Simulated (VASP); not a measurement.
# TaSnO3 (Pm-3m) in VASP: single point with r2SCAN

Aim: the single point of TaSnO3 with r2SCAN.

Program: VASP 6.6.1. These are calculated values, not measurements. Logs are shortened: lines on timing, memory, paths and dates and some standing lists are left out, and cuts for length are marked.

### Step 1. The cell of the first run

Symmetry: Pm-3m, No. 221, cubic system. The conventional cell has a = 3.880 Å, b = 3.880 Å, c = 3.880 Å, α = 90.00°, β = 90.00°, γ = 90.00°. Within 2.6 Å of Ta (site symmetry m-3m) lie 6 O at 1.94 Å. Within 3.6 Å of Sn (site symmetry m-3m) lie 12 O at 2.74 Å and 8 Ta at 3.36 Å. O (site symmetry 4/mmm) has 2 Ta at 1.94 Å within 2.6 Å.

### Step 2. Single point, r2SCAN

File POSCAR:

```
TaSnO3
1.0
    3.8800000000      0.0000000000      0.0000000000
    0.0000000000      3.8800000000      0.0000000000
    0.0000000000      0.0000000000      3.8800000000
Ta Sn O
1 1 3
Direct
    0.5000000000      0.5000000000      0.5000000000
    0.0000000000      0.0000000000      0.0000000000
    0.0000000000      0.5000000000      0.5000000000
    0.5000000000      0.0000000000      0.5000000000
    0.5000000000      0.5000000000      0.0000000000
```

File INCAR.step1:

```
SYSTEM = TaSnO3
ALGO = Normal
EDIFF = 1E-4
ENCUT = 520
GGA = PE
ISMEAR = 0
LASPH = .True.
LCHARG = .False.
LREAL = .False.
LWAVE = .True.
NBANDS = 30
NELM = 100
PREC = Accurate
SIGMA = 0.15
```

File INCAR.step2:

```
SYSTEM = TaSnO3
ALGO = Normal
EDIFF = 1E-6
ENCUT = 520
ISIF = 2
ISMEAR = 0
ISTART = 1
LASPH = .True.
LCHARG = .True.
LELF = .True.
LMIXTAU = .True.
LREAL = .False.
LVHAR = .True.
LWAVE = .False.
METAGGA = R2SCAN
NBANDS = 30
NELM = 100
PREC = Accurate
SIGMA = 0.15
```

File KPOINTS:

```
k-points
0
Gamma
  12 12 12
  0 0 0
```

Potentials or basis: VASP PAW PBE potentials, release 64 (Ta_pv, Sn_d, O).

On the command line:

```sh
$ cat potpaw_PBE.64/Ta_pv/POTCAR potpaw_PBE.64/Sn_d/POTCAR potpaw_PBE.64/O/POTCAR > POTCAR
$ cp INCAR.step1 INCAR
$ mpirun -np 1 vasp_std > vasp.out
$ cp INCAR.step2 INCAR
$ mpirun -np 1 vasp_std > vasp.out
```

OUTCAR:

```text
SYSTEM = TaSnO3
   EDIFF = 1E-6
   ENCUT = 520
   ISIF = 2
   ISMEAR = 0
   ISTART = 1
   LASPH = .True.
   LREAL = .False.
   METAGGA = R2SCAN
   NELM = 100
   PREC = Accurate

 ion  position               nearest neighbor table
   1  0.500  0.500  0.500-   3 1.94   4 1.94   5 1.94   5 1.94   4 1.94   3 1.94   2 3.36   2 3.36
                             2 3.36   2 3.36   2 3.36   2 3.36   2 3.36   2 3.36
   2  0.000  0.000  0.000-   3 2.74   4 2.74   5 2.74   3 2.74   4 2.74   3 2.74   5 2.74   3 2.74
                             4 2.74   5 2.74   4 2.74   5 2.74   1 3.36   1 3.36   1 3.36   1 3.36
   3  0.000  0.500  0.500-   1 1.94   1 1.94   2 2.74   2 2.74   2 2.74   2 2.74
   4  0.500  0.000  0.500-   1 1.94   1 1.94   2 2.74   2 2.74   2 2.74   2 2.74
   5  0.500  0.500  0.000-   1 1.94   1 1.94   2 2.74   2 2.74   2 2.74   2 2.74

  LATTYP: Found a simple cubic cell.
 ALAT       =     3.8800000000

  Lattice vectors:

 A1 = (   3.8800000000,   0.0000000000,   0.0000000000)
 A2 = (   0.0000000000,   3.8800000000,   0.0000000000)
 A3 = (   0.0000000000,   0.0000000000,   3.8800000000)

Analysis of symmetry for initial positions (statically):
=====================================================================
 Subroutine PRICEL returns:
 Original cell was already a primitive cell.

 Routine SETGRP: Setting up the symmetry group for a
 simple cubic supercell.

 Subroutine GETGRP returns: Found 48 space group operations
 (whereof 48 operations were pure point group operations)
 out of a pool of 48 trial point group operations.

The static configuration has the point symmetry O_h .

Analysis of symmetry for dynamics (positions and initial velocities):
=====================================================================
 Subroutine PRICEL returns:
 Original cell was already a primitive cell.

 Routine SETGRP: Setting up the symmetry group for a
 simple cubic supercell.

 Subroutine GETGRP returns: Found 48 space group operations
 (whereof 48 operations were pure point group operations)
 out of a pool of 48 trial point group operations.

The dynamic configuration has the point symmetry O_h .

 Subroutine INISYM returns: Found 48 space group operations
 (whereof 48 operations are pure point group operations),
 and found     1 'primitive' translations

----------------------------------------------------------------------------------------

                                     Primitive cell

  volume of cell :      58.4111

  direct lattice vectors                    reciprocal lattice vectors
     3.880000000  0.000000000  0.000000000     0.257731959  0.000000000  0.000000000
     0.000000000  3.880000000  0.000000000     0.000000000  0.257731959  0.000000000
     0.000000000  0.000000000  3.880000000     0.000000000  0.000000000  0.257731959

  length of vectors
     3.880000000  3.880000000  3.880000000     0.257731959  0.257731959  0.257731959

  position of ions in fractional coordinates (direct lattice)
     0.500000000  0.500000000  0.500000000
     0.000000000  0.000000000  0.000000000
     0.000000000  0.500000000  0.500000000
     0.500000000  0.000000000  0.500000000
     0.500000000  0.500000000  0.000000000

  ion indices of the primitive-cell ions
   primitive index   ion index
                 1           1
                 2           2
                 3           3
                 4           4
                 5           5

----------------------------------------------------------------------------------------

 KPOINTS: k-points

Automatic generation of k-mesh.
 Grid dimensions read from file:
 generate k-points for:   12   12   12

 Generating k-lattice:

  Cartesian coordinates                     Fractional coordinates (reciprocal lattice)
     0.021477663  0.000000000  0.000000000     0.083333333  0.000000000  0.000000000
     0.000000000  0.021477663  0.000000000     0.000000000  0.083333333  0.000000000
     0.000000000  0.000000000  0.021477663     0.000000000  0.000000000  0.083333333

  Length of vectors
     0.021477663  0.021477663  0.021477663

  Shift w.r.t. Gamma in fractional coordinates (k-lattice)
     0.000000000  0.000000000  0.000000000

 Subroutine IBZKPT returns following result:
 ===========================================

 Found     84 irreducible k-points:

 Following reciprocal coordinates:
            Coordinates               Weight
  0.000000  0.000000  0.000000      1.000000
  0.083333  0.000000  0.000000      6.000000
  0.166667  0.000000  0.000000      6.000000
  0.250000  0.000000  0.000000      6.000000
  0.333333  0.000000  0.000000      6.000000
  0.416667  0.000000  0.000000      6.000000
[... 16 lines left out ...]
  0.333333  0.333333  0.000000     12.000000
  0.416667  0.333333  0.000000     24.000000
 [... further k-points ...]
   k-points           NKPTS =     84   k-points in BZ     NKDIM =     84   number of bands    NBANDS=     30
   number of dos      NEDOS =    301   number of ions     NIONS =      5
   total plane-waves  NPLWV =  27000
   dimension x,y,z NGX =    30 NGY =   30 NGZ =   30
   dimension x,y,z NGXF=    60 NGYF=   60 NGZF=   60
   ions per type =               1   1   3
   NGX,Y,Z   is equivalent  to a cutoff of  12.85, 12.85, 12.85 a.u.
   NGXF,Y,Z  is equivalent  to a cutoff of  25.71, 25.71, 25.71 a.u.
 SYSTEM =  TaSnO3
   PREC   = accura    normal or accurate (medium, high low for compatibility)
   ISTART =      1    job   : 0-new  1-cont  2-samecut
   ICHARG =      0    charge: 1-file 2-atom 10-const
   ISPIN  =      1    spin polarized calculation?
   LNONCOLLINEAR =      F non collinear calculations
   LSORBIT =      F    spin-orbit coupling
   LASPH  =      T    aspherical Exc in radial PAW
   ENCUT  =  520.0 eV  38.22 Ry    6.18 a.u.   7.21  7.21  7.21*2*pi/ulx,y,z
   NELM   =    100;   NELMIN=  2; NELMDL=  0     # of ELM steps
   EDIFF  = 0.1E-05   stopping-criterion for ELM
   LREAL  =      F    real-space projection
   EDIFFG = 0.1E-04   stopping-criterion for IOM
   NSW    =      0    number of steps for IOM
   IBRION =     -1    ionic relax: 0-MD 1-quasi-New 2-CG
   NFREE  =      0    steps in history (QN), initial steepest desc. (CG)
   ISIF   =      2    stress and relaxation
   ISYM   =      2    0-nonsym 1-usesym 2-fastsym
   POTIM  = 0.5000    time-step for ionic-motion
   TEBEG  =    0.0;   TEEND  =   0.0 temperature during run
   PSTRESS=    0.0 pullay stress
   NELECT =      43.0000    total number of electrons
   NUPDOWN=      -1.0000    fix difference up-down
   EMIN   =  10.00;   EMAX   =-10.00  energy-range for DOS
   EFERMI =   0.00;   METHOD = LEGACY
   ISMEAR =     0;   SIGMA  =   0.15  broadening in eV -4-tet -1-fermi 0-gaus
   EFERMI_NEDOS =   21; number of points for ismear=-14 and -15
   IALGO  =     38    algorithm
   IMIX   =      4    mixing-type and parameters
     AMIX     =   0.40;   BMIX     =  1.00
     AMIX_MAG =   1.60;   BMIX_MAG =  1.00
  volume/ion in A,a.u.               =      11.68        78.84
  Fermi-wavevector in a.u.,A,eV,Ry     =   1.478198  2.793389 29.729670  2.185069
  Thomas-Fermi vector in A             =   2.592509
   LORBIT       =      0    0 simple, 1 ext, 2 COOP (PROOUT), +10 PAW based schemes
   METAGGA = R2SCAN    functional components
   LHFCALC =     F    Hartree Fock is set to
   AEXX    =    0.0000 exact exchange contribution
   IVDW    =     0    specifies the selected vdW correction
   LEPSILON=     F    determine dielectric tensor
   LRPA    =     F    only Hartree local field effects (RPA)
 non-spin polarized calculation
 Gauss-broadening in eV      SIGMA  =   0.15
  energy-cutoff  :      520.00
  volume of cell :       58.41
 maximum number of plane-waves:      1596
 NGX is ok and might be reduce to    30
   NGX = 15   NGY = 15   NGZ = 15

 number of electron      43.0000005 magnetization

 Free energy of the ion-electron system (eV)
  ---------------------------------------------------
  ext. energy  EPLUGINS =         0.00000000
  ---------------------------------------------------
  free energy    TOTEN  =      -100.82352591 eV

  energy without entropy =     -100.79561483  energy(sigma->0) =     -100.80957037

 E-fermi :   9.7049     XC(G=0): -12.8039

 val. band max:        9.6939238032   @ k =   0.1667   0.1667   0.0000
 cond. band min:       9.7238564165   @ k =   0.3333   0.3333   0.2500
 fundamental gap:      0.0299326134
 Fermi energy:         9.7048628962

 k-point     1 :       0.0000    0.0000    0.0000
  band No.  band energies     occupation
      1     -28.2744      2.00000
      2     -28.2744      2.00000
      3     -28.2744      2.00000
      4     -14.6324      2.00000
      5     -14.6324      2.00000
      6     -14.5310      2.00000
[... 22 lines left out ...]
     29      14.3428      0.00000
     30      15.7814      0.00000

 k-point     2 :       0.0833    0.0000    0.0000
  band No.  band energies     occupation
      1     -28.2870      2.00000
      2     -28.2740      2.00000
      3     -28.2740      2.00000
      4     -14.6281      2.00000
      5     -14.6264      2.00000
      6     -14.5320      2.00000
[... 22 lines left out ...]
     29      14.6870      0.00000
     30      15.8970      0.00000

 k-point     3 :       0.1667    0.0000    0.0000
  band No.  band energies     occupation
      1     -28.3212      2.00000
      2     -28.2729      2.00000
      3     -28.2729      2.00000
      4     -14.6161      2.00000
      5     -14.6107      2.00000
      6     -14.5348      2.00000
[... 22 lines left out ...]
     29      15.4640      0.00000
     30      16.2296      0.00000

 k-point     4 :       0.2500    0.0000    0.0000
  band No.  band energies     occupation
      1     -28.3671      2.00000
      2     -28.2713      2.00000
      3     -28.2713      2.00000
      4     -14.5994      2.00000
      5     -14.5901      2.00000
      6     -14.5386      2.00000
[... 616 lines left out ...]
     29      18.7523      0.00000
     30      18.9675      0.00000

 k-point    23 :       0.3333    0.3333    0.0000
  band No.  band energies     occupation
      1     -28.4072      2.00000
      2     -28.4060      2.00000
      3     -28.2649      2.00000
      4     -14.6488      2.00000
      5     -14.5550      2.00000
      6     -14.5439      2.00000
[... 22 lines left out ...]
     29      18.6791      0.00000
     30      18.8466      0.00000

 k-point    24 :       0.4167    0.3333    0.0000
  band No.  band energies     occupation
      1     -28.4390      2.00000
      2     -28.4052      2.00000
      3     -28.2637      2.00000
      4     -14.6689      2.00000
      5     -14.5513      2.00000
      6     -14.5466      2.00000
[... 22 lines left out ...]
     29      18.6803      0.00000
     30      19.2636      0.00000

 [... further k-points ...]
[... 5 lines left out ...]
  --------------------------------------------------------------------------------------
  -------------------------------------------------------------------------------------
  Total       12.3469738     12.3469738     12.3469738      0.0000000     -0.0000000      0.0000000
  in kB      338.6693794    338.6693794    338.6693794      0.0000000     -0.0000000      0.0000000
  external PRESSURE =     338.6693794 kB  Pullay stress =       0.0000000 kB

 VOLUME and BASIS-vectors are now :
 -----------------------------------------------------------------------------
  energy-cutoff  :      520.00
  volume of cell :       58.41
      direct lattice vectors                 reciprocal lattice vectors
     3.880000000  0.000000000  0.000000000     0.257731959  0.000000000  0.000000000
     0.000000000  3.880000000  0.000000000     0.000000000  0.257731959  0.000000000
     0.000000000  0.000000000  3.880000000     0.000000000  0.000000000  0.257731959

 POSITION                                       TOTAL-FORCE (eV/Angst)
 -----------------------------------------------------------------------------------
      1.94000      1.94000      1.94000         0.000000      0.000000      0.000000
      0.00000      0.00000      0.00000         0.000000      0.000000      0.000000
      0.00000      1.94000      1.94000         0.000000      0.000000      0.000000
      1.94000      0.00000      1.94000         0.000000      0.000000      0.000000
      1.94000      1.94000      0.00000         0.000000      0.000000      0.000000
 -----------------------------------------------------------------------------------
    total drift:                                0.000000      0.000000     -0.000000

  FREE ENERGIE OF THE ION-ELECTRON SYSTEM (eV)
  ---------------------------------------------------
  free  energy   TOTEN  =      -100.8235259059 eV

  energy  without entropy=     -100.7956148341  energy(sigma->0) =     -100.80957037
```

Wall time 7.4 min (1 thread of Intel Xeon Platinum 8259CL at 2.50GHz (Skylake/Cascade Lake), shared host); peak memory 0.28 GiB.

Results:

```
Free energy            : -100.8235 eV
Pressure               : 33.9 GPa
Band gap on the k mesh : zero (an odd number of electrons rules out a gap without spin polarisation)
```

Caveat: the cell stands under pressure; the PAW data sets were made with another functional, which shifts forces and pressure a little; spin-orbit coupling is left out, which moves the levels of the heavy elements; an odd number of electrons without spin polarisation forces a metal; a magnetic or distorted state may lie lower.
